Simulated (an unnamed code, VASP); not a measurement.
# Cross-check of Bi2Te2S between VASP and the unnamed code

One calculation is typed for both programs; each brings its own data sets and cutoff. How far apart do they land? The structure shown is the end of the VASP relaxation below.

Calculated with the unnamed code; plane waves, with VASP 6.6.1 beside it; single point at PBEsol and band structure at PBEsol.

## 1. Set-up

The cell holds 5 atoms: 1 S, 2 Bi and 2 Te. Cell: a = 4.317 Å, b = 4.317 Å, c = 22.320 Å, α = 90.0°, β = 90.0°, γ = 120.0°. It derives from Bi2Te2S. As first built, before any earlier steps moved the atoms (in the runner's words): kind sheets cut from a layered crystal; sheets 1. Vacuum lies along c.

## 2. VASP: relaxation, PBEsol

This run makes the geometry at which the two programs are then compared.

Lines of VASP's logs that name or quote its potential files are left out.

INCAR

```
SYSTEM = Bi2Te2S
PREC = Normal
ENCUT = 300
EDIFF = 1E-05
NELM = 120
ISMEAR = 0
SIGMA = 0.05
LREAL = .FALSE.
ALGO = Fast
GGA = PS
NBANDS = 20
LORBIT = 11
LWAVE = .FALSE.
LCHARG = .FALSE.
KPAR = 2
IBRION = 2
NSW = 40
ISIF = 2
EDIFFG = -0.03
POTIM = 0.4
MAXMIX = 40
IDIPOL = 3
LDIPOL = .TRUE.
DIPOL = 0.5 0.5 0.507
```

POSCAR

```
Bi2Te2S
1.0
    4.3168102430      0.0000000000      0.0000000000
   -2.1584051210      3.7384673340      0.0000000000
    0.0000000000      0.0000000000     22.3204654327
S Bi Te
1 2 2
Direct
    0.3333333330      0.6666666670      0.6639855010
    0.0000000000      0.0000000000      0.6055046270
    0.3333333330      0.6666666670      0.4154087850
    0.6666666670      0.3333333330      0.5130578740
    0.0000000000      0.0000000000      0.3360144990
```

KPOINTS

```
Automatic mesh
0
Gamma
9 9 1
0 0 0
```

PAW data sets: S, Bi and Te (PBE family, release 64).

On the command line:

```console
mpirun -np 2 vasp_std
```

Numbers of over 12 decimals in the logs are rounded to 6 here.

Output:

```text
[banner, memory and clock lines left out]
running    2 mpi-ranks, on    1 nodes
 distrk:  each k-point on    1 cores,    2 groups
 distr:  one band on    1 cores,    1 groups

 POSCAR found type information on POSCAR S BiTe
 POSCAR found :  3 types and       5 ions
|                                                                             |
|               ----> ADVICE to this user running VASP <----                  |
|                                                                             |
|     You enforced a specific xc type in the INCAR file but a different       |
|     [... a line on the potential file left out ...]
|     I HOPE YOU KNOW WHAT YOU ARE DOING!                                     |
|                                                                             |

 LDA part: xc-table for (Slater+PW92), standard interpolation
 POSCAR, INCAR and KPOINTS ok, starting setup
 FFT: planning ... GRIDC
 FFT: planning ... GRID_SOFT
 FFT: planning ... GRID
 WAVECAR not read
 entering main loop
       N       E                     dE             d eps       ncg     rms          rms(c)
DAV:   1     0.147699311882E+03    0.14770E+03   -0.67600E+03   480   0.659E+02
DAV:   2    -0.328803458424E+01   -0.15099E+03   -0.14838E+03   744   0.149E+02
DAV:   3    -0.208958942955E+02   -0.17608E+02   -0.17418E+02   576   0.575E+01
DAV:   4    -0.217894851552E+02   -0.89359E+00   -0.89102E+00   732   0.146E+01
DAV:   5    -0.218009506817E+02   -0.11466E-01   -0.11462E-01   704   0.189E+00    0.765E+00
RMM:   6    -0.211013024784E+02    0.69965E+00   -0.13900E+00   480   0.406E+00    0.496E+00
RMM:   7    -0.212420720598E+02   -0.14077E+00   -0.36612E-01   480   0.224E+00    0.328E+00
RMM:   8    -0.210672834645E+02    0.17479E+00   -0.21905E-01   481   0.163E+00    0.119E+00
RMM:   9    -0.209937834253E+02    0.73500E-01   -0.30927E-02   487   0.826E-01    0.355E-01
RMM:  10    -0.209944951181E+02   -0.71169E-03   -0.75260E-03   577   0.392E-01    0.276E-01
RMM:  11    -0.209946152738E+02   -0.12016E-03   -0.70383E-04   503   0.137E-01    0.100E-01
RMM:  12    -0.209946865074E+02   -0.71234E-04   -0.24746E-04   491   0.785E-02    0.174E-02
RMM:  13    -0.209947254851E+02   -0.38978E-04   -0.74105E-05   424   0.396E-02    0.163E-02
RMM:  14    -0.209947789124E+02   -0.53427E-04   -0.16993E-05   330   0.210E-02    0.843E-03
RMM:  15    -0.209948368216E+02   -0.57909E-04   -0.16939E-05   336   0.168E-02    0.521E-03
RMM:  16    -0.209948947493E+02   -0.57928E-04   -0.16809E-05   336   0.141E-02    0.346E-03
RMM:  17    -0.209949319726E+02   -0.37223E-04   -0.93520E-06   313   0.988E-03    0.216E-03
RMM:  18    -0.209949483741E+02   -0.16401E-04   -0.22930E-06   226   0.576E-03    0.103E-03
RMM:  19    -0.209949553887E+02   -0.70146E-05   -0.73474E-07   183   0.454E-03
   1 F= -.20994955E+02 E0= -.20994955E+02  d E =-.209950E+02
[... from here on, the cycles between the ionic steps are left out ...]
   2 F= -.21009760E+02 E0= -.21009760E+02  d E =-.148046E-01
   3 F= -.21022262E+02 E0= -.21022262E+02  d E =-.273068E-01
   4 F= -.21027253E+02 E0= -.21027253E+02  d E =-.499110E-02
   5 F= -.21037966E+02 E0= -.21037966E+02  d E =-.157039E-01
   6 F= -.21039901E+02 E0= -.21039901E+02  d E =-.176388E-01
   7 F= -.21042445E+02 E0= -.21042445E+02  d E =-.201826E-01
   8 F= -.21044407E+02 E0= -.21044407E+02  d E =-.196235E-02
   9 F= -.21044407E+02 E0= -.21044407E+02  d E =-.196224E-02
  10 F= -.21044414E+02 E0= -.21044414E+02  d E =-.196904E-02
  11 F= -.21044416E+02 E0= -.21044416E+02  d E =-.197070E-02
 curvature:  -1.82 expect dE=-0.430E-03 dE for cont linesearch -0.677E-05
 ZBRENT: accuracy reached
 trial: gam= 0.25298 g(F)=  0.236E-03 g(S)=  0.000E+00 ort =-0.784E-04 (trialstep = 0.325E+01)
 search vector abs. value=  0.303E-03
 bond charge predicted
       N       E                     dE             d eps       ncg     rms          rms(c)
DAV:   1    -0.210444195654E+02   -0.54237E-05   -0.90364E-02   492   0.137E+00    0.135E-01
RMM:   2    -0.210445986249E+02   -0.17906E-03   -0.56433E-03   480   0.384E-01    0.157E-01
RMM:   3    -0.210448673119E+02   -0.26869E-03   -0.18269E-03   551   0.209E-01    0.130E-01
RMM:   4    -0.210447243753E+02    0.14294E-03   -0.23276E-04   479   0.770E-02    0.143E-01
RMM:   5    -0.210446910145E+02    0.33361E-04   -0.51169E-04   509   0.853E-02    0.367E-02
RMM:   6    -0.210447211559E+02   -0.30141E-04   -0.54786E-05   413   0.441E-02    0.212E-02
RMM:   7    -0.210447255091E+02   -0.43533E-05   -0.14244E-05   317   0.209E-02
  12 F= -.21044726E+02 E0= -.21044726E+02  d E =-.309977E-03
 trial-energy change:   -0.000310  1 .order   -0.000304   -0.000704    0.000096
 step:   2.8599(harm=  2.8599)  dis= 0.00653  next Energy=   -21.044725 (dE=-0.310E-03)
 reached required accuracy - stopping structural energy minimisation
```

Hardware: 2 MPI ranks of Intel Xeon 6975P-C (Granite Rapids), shared host.

From OUTCAR (step 2):

```text
ion  position               nearest neighbor table
   1  0.333  0.667  0.664-   2 2.81   2 2.81   2 2.81
   2  0.000  0.000  0.606-   1 2.81   1 2.81   1 2.81   4 3.24   4 3.24   4 3.24
   3  0.333  0.667  0.415-   5 3.06   5 3.06   5 3.06   4 3.31   4 3.31   4 3.31
   4  0.667  0.333  0.513-   2 3.24   2 3.24   2 3.24   3 3.31   3 3.31   3 3.31
   5  0.000  0.000  0.336-   3 3.06   3 3.06   3 3.06

  LATTYP: Found a hexagonal cell.
 ALAT       =     4.3168102430
 C/A-ratio  =     5.1705922142

 Subroutine GETGRP returns: Found  6 space group operations
 (whereof  6 operations were pure point group operations)

The static configuration has the point symmetry C_3v.

 Found     12 irreducible k-points:

   k-points           NKPTS =     12   k-points in BZ     NKDIM =     12   number of bands    NBANDS=     20

   dimension x,y,z NGX =    18 NGY =   18 NGZ =   96
   dimension x,y,z NGXF=    36 NGYF=   36 NGZF=  192

   ENCUT  =  300.0 eV  22.05 Ry    4.70 a.u.   6.10  6.10 31.52*2*pi/ulx,y,z

   NELECT =      28.0000    total number of electrons

 k-points in reciprocal lattice and weights: Automatic mesh
   0.00000000  0.00000000  0.00000000       0.012
   0.11111111 -0.00000000  0.00000000       0.074
   0.22222222 -0.00000000  0.00000000       0.074
   0.33333333  0.00000000  0.00000000       0.074
   0.44444444 -0.00000000  0.00000000       0.074
   0.11111111  0.11111111  0.00000000       0.074
   0.22222222  0.11111111  0.00000000       0.148
   0.33333333  0.11111111  0.00000000       0.148
   0.44444444  0.11111111  0.00000000       0.074
   0.22222222  0.22222222  0.00000000       0.074
   0.33333333  0.22222222  0.00000000       0.148
   0.33333333  0.33333333  0.00000000       0.025

 dipolmoment           0.000000      0.000000      0.067890 electrons x Angstroem

 average (electrostatic) potential at core
       1 -91.8419       2 -67.9930       3 -67.8797       4 -94.5338       5 -94.6434

 E-fermi :  -1.0201

 k-point     1 :       0.0000    0.0000    0.0000
  band No.  band energies     occupation
    ...
     10      -2.1647      2.00000
     11      -2.1214      2.00000
     12      -1.7577      2.00000
     13      -1.5607      2.00000
     14      -1.5607      2.00000
     15      -0.2423      0.00000
     16       0.4747      0.00000
     17       0.4747      0.00000
     18       1.2131      0.00000
     19       1.5095      0.00000
    ...

 k-point     2 :       0.1111   -0.0000    0.0000
  band No.  band energies     occupation
    ...
     10      -2.4090      2.00000
     11      -2.1534      2.00000
     12      -1.8782      2.00000
     13      -1.5263      2.00000
     14      -1.2805      2.00000
     15      -0.0931      0.00000
     16       0.6713      0.00000
     17       0.7411      0.00000
     18       1.2144      0.00000
     19       1.7185      0.00000
    ...

 k-point     3 :       0.2222   -0.0000    0.0000
  band No.  band energies     occupation
    ...
     10      -2.8408      2.00000
     11      -2.2315      2.00000
     12      -2.0368      2.00000
     13      -1.5832      2.00000
     14      -1.4454      2.00000
     15       0.1858      0.00000
     16       0.9655      0.00000
     17       1.0269      0.00000
     18       1.9105      0.00000
     19       2.2206      0.00000
    ...

  Total       -1.4744333     -1.4744333     -0.0378870     -0.0000000     -0.0000000      0.0000000
  in kB       -6.5580681     -6.5580681     -0.1685160     -0.0000000     -0.0000000      0.0000000
  external PRESSURE =      -4.4282174 kB  Pullay stress =       0.0000000 kB

  energy-cutoff  :      300.00
  volume of cell :      360.21
      direct lattice vectors                 reciprocal lattice vectors
     4.316810243  0.000000000  0.000000000     0.231652527  0.133744649  0.000000000
    -2.158405121  3.738467334  0.000000000     0.000000000  0.267489297  0.000000000
     0.000000000  0.000000000 22.320465433     0.000000000  0.000000000  0.044801933

 POSITION                                       TOTAL-FORCE (eV/Angst)
 -----------------------------------------------------------------------------------
     -0.00000      2.49231     14.69041        -0.000000     -0.000000     -0.002986
     -2.15841      3.73847     13.47690         0.000000     -0.000000      0.005826
     -0.00000      2.49231      9.36202         0.000000     -0.000000      0.010185
      2.15841      1.24616     11.41479         0.000000     -0.000000     -0.010934
      0.00000      0.00000      7.61530         0.000000      0.000000     -0.002091
 -----------------------------------------------------------------------------------
    total drift:                                0.000005      0.000007     -0.003776

  FREE ENERGIE OF THE ION-ELECTRON SYSTEM (eV)
  ---------------------------------------------------
  free  energy   TOTEN  =       -21.0447255091 eV

  energy  without entropy=      -21.0447255091  energy(sigma->0) =      -21.04472551

 reached required accuracy - stopping structural energy minimisation

 vacuum level on the upper side and lower side of the slab         4.719         3.977

 total charge
# of ion       s       p       d       tot
------------------------------------------
    1        1.359   2.276   0.000   3.635
    2        1.814   1.494   0.152   3.459
    3        1.804   1.616   0.137   3.557
    4        1.380   1.984   0.022   3.386
    5        1.397   1.936   0.019   3.352
--------------------------------------------------
tot          7.753   9.305   0.330  17.389

[... 3 further parts left out ...]
```

The data set Bi keeps the semicore shell frozen, which is cheaper and a little less accurate. The run keeps the 6 symmetry operations of its start, so it cannot find a distortion of lower symmetry.

## 3. The unnamed code: single point, PBEsol

The unnamed code runs on its default PAW (the set named soft_2) files.

The same cell, functional, mesh and smearing now go to the unnamed code, which takes its cutoff from its data sets.

input.yaml

```yaml
crystal:
  lattice:
    - [4.31681024, 0.0, 0.0]
    - [-2.15840512, 3.73846733, 0.0]
    - [0.0, 0.0, 22.32046543]
  atoms:
    - { symbol: S, position: [0.33333333, 0.66666667, 0.65815882] }
    - { symbol: Bi, position: [0.0, 0.0, 0.60379131] }
    - { symbol: Bi, position: [0.33333333, 0.66666667, 0.41943654] }
    - { symbol: Te, position: [0.66666667, 0.33333333, 0.51140453] }
    - { symbol: Te, position: [0.0, 0.0, 0.34118009] }
hamiltonian:
  xc: pbesol
  pseudopotentials: { kind: paw }
kpoints:
  mp_grid: { grid: [9, 9, 1] }
scf:
  occupations: { method: gaussian, width: 0.05 }
  n_extra_bands: 5
efield:
  axis: 3
  dipole_correction: true
  ramp_width: 0.04
output:
  forces: true
  eigenvalues: true
```

On the command line:

```console
dft run input.yaml --threads 2 --pin off --max-ram 4608MiB --backend cpu --events-out ev --progress --plain --runs-dir out
```

Output:

```text
scf.n_extra_bands = 5 over 34 filled bands (N_el = 68.0): the run solves 39 bands
Engine: dft, aarch64-unknown-linux-gnu
Pseudopotentials: kind: paw
Pseudopotential: S, paw, valence charge 6, recommended cutoff 420 eV (normal), S.paw
Pseudopotential: Bi, paw, valence charge 15, recommended cutoff 420 eV (normal), Bi.paw
Pseudopotential: Te, paw, valence charge 16, recommended cutoff 420 eV (normal), Te.paw
Functional definition: PBEsol
  exchange = pbesol_x
  correlation = pbesol_c
Crystal: 5 atoms, lattice volume = 360.213 Å³
Basis set: ecut = 420 eV, 6981 PW (Γ), exchange–correlation on 60×60×300 points (8 copies of the dense FFT grid, shifted against one another)
Bands: 39, of which v1, the nominal top of the filled ones, is band 34 counted from 1 (33 counted from 0)
Symmetry: 6 space group operations
Space group: P3m1 (ITA 156), of the structure as read, at distance tolerance 7.1e-5 Å
k-points: 12 of 81 (time reversal used)
Non-local potential: S, projectors of the file, l = 0: 2, l = 1: 2, l = 2: 2
Non-local potential: Bi, projectors of the file, l = 0: 2, l = 1: 2, l = 2: 2, l = 3: 2
Non-local potential: Te, projectors of the file, l = 0: 2, l = 1: 2, l = 2: 2, l = 3: 2
PAW form: soft (Blöchl's): semilocal exchange-correlation on the pseudo side does not see the compensation charge
PAW frozen core: S, regenerated for the run's functional, and the local potential with it (the file was generated under x = pbe(κ = 0.804, μ = 0.219515), c = pbe(β = 0.066725))
PAW frozen core: Bi, regenerated for the run's functional, and the local potential with it (the file was generated under x = pbe(κ = 0.804, μ = 0.219515), c = pbe(β = 0.066725))
PAW frozen core: Te, regenerated for the run's functional, and the local potential with it (the file was generated under x = pbe(κ = 0.804, μ = 0.219515), c = pbe(β = 0.066725))
PAW one-centre angular grid: S, 110 points (default); XC on 64 Gauss nodes
PAW one-centre angular grid: Bi, 590 points (default); XC on 64 Gauss nodes
PAW one-centre angular grid: Te, 590 points (default); XC on 64 Gauss nodes
Initial density: superposition of atomic densities (neutral atoms: chi_scale 0, normalization atom), corrected by the library's trained network
Initial wavefunctions: pseudopotential atomic-orbital guess
Functional: x = pbesol(κ = 0.804, μ = 0.123457), c = pbesol(β = 0.046)
SCF iter   1: F=—  HF=-39172.971819 eV  |F-HF|=—  |Δ(HF+E_count)|=         —  Δρ=2.27e-3  dr2=7.20e-2  ethr=1.77e-3  p=-0.077 e·Å  D=-3.86e-2 V/Å  ΔV_dip=0.86 eV  dr2_dipole=1.82e-2  V_vac-E_F(+/−)=5.66/4.79 eV  ⟨swp⟩=10.5  Hψ=2299  notcnv=0
efield: sawtooth ramp at fractional position 0.9797 (placed from the atoms, in the widest stretch of the axis that holds none; the zero of the levels goes with the place), width 0.0400; the density the first Hamiltonian is built on has a dipole p = -0.077 e·Å; the dipole correction subtracts the counter field D = -3.86e-2 V/Å, which shifts the + side's vacuum level by +0.86 eV against the − side's; the planar-averaged density in the ramp window peaks in size at 4.8e-6 e/Å³
preconditioner: auto → Resta (q_TF=auto, 2.066 Å⁻¹)  ε∞=2.8  [insulator: Δε(μ)=1.032 eV  Ē_g=7.743 eV  σ=0.050 eV  W_gap=1.00  n_scr=68 (ndim 8)  ℏωp=10.4 eV  f_vac=0.543  D(μ)=0.00/eV (n_scr^D=0)  ε∞_Penn≈2.8  vacuum switching on, ρ_ref=4.3e-3 e/Å³]
SCF iter   2: F=—  HF=-39172.985021 eV  |F-HF|=—  |Δ(HF+E_count)|=   1.32e-2  Δρ=2.13e-3  dr2=3.29e-1  ethr=1.06e-4  p=-0.029 e·Å  D=-1.44e-2 V/Å  ΔV_dip=0.32 eV  dr2_dipole=1.75e-1  V_vac-E_F(+/−)=5.46/5.14 eV  ⟨swp⟩=3.0  Hψ=740  notcnv=0  defer=12
SCF iter   3: F=—  HF=-39172.965448 eV  |F-HF|=—  |Δ(HF+E_count)|=   1.96e-2  Δρ=1.03e-3  dr2=5.73e-2  ethr=1.06e-4  p=-0.082 e·Å  D=-4.14e-2 V/Å  ΔV_dip=0.92 eV  dr2_dipole=2.88e-2  V_vac-E_F(+/−)=5.78/4.86 eV  ⟨swp⟩=3.3  Hψ=618  notcnv=0  defer=12
SCF iter   4: F=—  HF=-39172.961824 eV  |F-HF|=—  |Δ(HF+E_count)|=   3.62e-3  Δρ=3.71e-4  dr2=3.73e-3  ethr=8.43e-5  p=-0.071 e·Å  D=-3.56e-2 V/Å  ΔV_dip=0.79 eV  dr2_dipole=1.37e-3  V_vac-E_F(+/−)=5.71/4.92 eV  ⟨swp⟩=1.5  Hψ=524  notcnv=0  defer=12
SCF iter   5: F=—  HF=-39172.961757 eV  |F-HF|=—  |Δ(HF+E_count)|=   6.68e-5  Δρ=1.83e-4  dr2=1.72e-4  ethr=5.48e-6  p=-0.068 e·Å  D=-3.44e-2 V/Å  ΔV_dip=0.77 eV  dr2_dipole=2.67e-5  V_vac-E_F(+/−)=5.72/4.95 eV  ⟨swp⟩=2.0  Hψ=493  notcnv=0  defer=12
SCF iter   6: F=—  HF=-39172.961841 eV  |F-HF|=—  |Δ(HF+E_count)|=   8.34e-5  Δρ=6.78e-5  dr2=2.03e-5  ethr=2.53e-7  p=-0.068 e·Å  D=-3.43e-2 V/Å  ΔV_dip=0.77 eV  dr2_dipole=1.34e-6  V_vac-E_F(+/−)=5.72/4.96 eV  ⟨swp⟩=2.4  Hψ=664  notcnv=0  defer=12
SCF iter   7: F=—  HF=-39172.961624 eV  |F-HF|=—  |Δ(HF+E_count)|=   2.17e-4  Δρ=1.95e-5  dr2=2.07e-6  ethr=2.99e-8  p=-0.069 e·Å  D=-3.44e-2 V/Å  ΔV_dip=0.77 eV  dr2_dipole=3.14e-9  V_vac-E_F(+/−)=5.73/4.96 eV  ⟨swp⟩=2.0  Hψ=566  notcnv=0  defer=12
SCF iter   8: F=—  HF=-39172.961624 eV  |F-HF|=—  |Δ(HF+E_count)|=   9.32e-7  Δρ=7.03e-6  dr2=2.97e-7  ethr=3.04e-9  p=-0.069 e·Å  D=-3.45e-2 V/Å  ΔV_dip=0.77 eV  dr2_dipole=4.74e-9  V_vac-E_F(+/−)=5.73/4.96 eV  ⟨swp⟩=2.2  Hψ=654  notcnv=0  defer=12
SCF iter   9: F=-39172.961625 eV  HF=-39172.961625 eV  |F-HF|=1.78e-8  |Δ(HF+E_count)|=   2.33e-7  Δρ=1.97e-6  dr2=2.01e-8  ethr=1.47e-10  p=-0.069 e·Å  D=-3.45e-2 V/Å  ΔV_dip=0.77 eV  dr2_dipole=1.07e-10  V_vac-E_F(+/−)=5.73/4.96 eV  ⟨swp⟩=11.9  Hψ=2148  notcnv=0
SCF 1 converged in 9 iterations: F = -39172.961625 eV  dr2 = 2.01e-8
  greatest PAW one-centre occupation: 0.998 electrons in one spin orbital (limit 2), on the Te atom at site 4 (counted from 0), in its partial waves of l = 2
SCF converged after 9 iterations
Free energy (F): -39172.961625 eV
Harris-Foulkes:  -39172.961625 eV  (|F-HF|=1.78e-8)
Internal energy: -39172.961625 eV  (E = F + TS)
E sigma→0 (E₀):  -39172.961625 eV
Fermi energy:    0.727022 eV
Dipole field:    D = -0.034485 V/Å  (p = -0.068648 e·Å, saw-weighted, corrected)
Work function:   Φ+ = 5.7288 eV   Φ− = 4.9591 eV
Levels:          The Fermi level and band energies are counted from a zero that moves with the ramp; work functions are not
--- Per-component energies (eV) ---
  E_band       = -1291.609997
  E_kinetic    = 1069.108214
  E_local      = -42454.745167  (includes V_loc(G=0)·N_el)
  E_nonlocal   = 540.539266
  E_hartree    = 20738.760547
  E_xc         = -643.108328
  E_vxc        = -583.161738  (∫ρ·V_xc dr)
  E_paw        = -30772.069736  (= ΣΔE_a)
  E_vpaw       = -1340.063074  (= ΣTr[D̂ρ^β])
  E_aug_tail   = -0.001284  (compensation charges beyond the density's cutoff)
  E_efield     = 0.001184  (sawtooth field / dipole correction)
  E_vefield    = -0.797214  (∫n·V_field dr)
  E_ewald      = 12347.562596
  E_core_change = 0.991084  (= ΣΔE_core)
  E_smearing   = -0.000000  (= −TS)
  E_closure    = -0.000000  (closes the sum)
  Σ components = -39172.961625   (vs F -39172.961625, Δ=0.00e0)
--- Forces (eV/Å), atoms counted from 1 ---
  atom   1  S     -0.00000000     0.00000000    -0.01648583
  atom   2  Bi     0.00000000    -0.00000000     0.02542330
  atom   3  Bi    -0.00000000     0.00000000    -0.02605870
  atom   4  Te    -0.00000000     0.00000000    -0.01413517
  atom   5  Te     0.00000000    -0.00000000     0.03126162
  max |Σ_I F_I| component: 5.21e-6 eV/Å
--- Band table (eV; the first three rows and the last of 12) ---
  k-point 0: bands = [... 30 lower, -0.6431, -0.2763, -0.0812, -0.0812, 1.2421, 1.9525, 1.9525, 2.6911, ... 1 higher]
  k-point 1: bands = [... 30 lower, -0.6725, -0.3988, -0.0477, 0.1957, 1.3899, 2.1484, 2.2213, 2.6929, ... 1 higher]
  k-point 2: bands = [... 30 lower, -0.7545, -0.5550, -0.1048, 0.0303, 1.6695, 2.4434, 2.5025, 3.3892, ... 1 higher]
  k-point 11: bands = [... 30 lower, -1.9557, -0.8503, -0.1464, -0.0623, 2.5881, 2.7991, 2.9409, 4.6847, ... 1 higher]
```

The job ended after 11 s (2 threads of Arm Neoverse V1, shared host; peak memory 0.58 GiB).

## 4. Comparison

Known differences besides the potentials themselves: the data sets hold 68 valence electrons in the unnamed code (default PAW (the set named soft_2) files) and 28 in VASP; the cutoff is 420 eV in the unnamed code and 300 eV in VASP (PREC = Normal); the unnamed code makes its cores anew for this functional, VASP keeps those of its PBE data sets; VASP leaves aspherical gradient terms in its spheres out (LASPH is not set), the unnamed code keeps them. Total energies have different zeros and are not compared.

Compared:

```
              quantity  unnamed  VASP  difference
gap on the k mesh (eV)   1.034  1.025      +0.010
```

At this near-relaxed geometry the largest component of a force difference is 36 meV/Å. A gap on the mesh is an upper bound, since the band edges may lie between its points; neither run holds spin-orbit coupling, which can move the band edges of a compound of Bi. VASP's last cycles still show a density residual of 2e-03, so its state may not be settled.

[end of part 1 of 2]

[Lines on the potential files, build, host, timing and source positions are cut from VASP's logs without a mark.]

[Logs are printed without paths, hosts, clocks, repeated set-up lines and the standing remarks that a program may print on its own settings, such as how far it seeks lower states.]

[Hosts, paths, dates, database ids (printed as entryN), source tags and the programs' standing remarks are cut or masked in the printed files.]
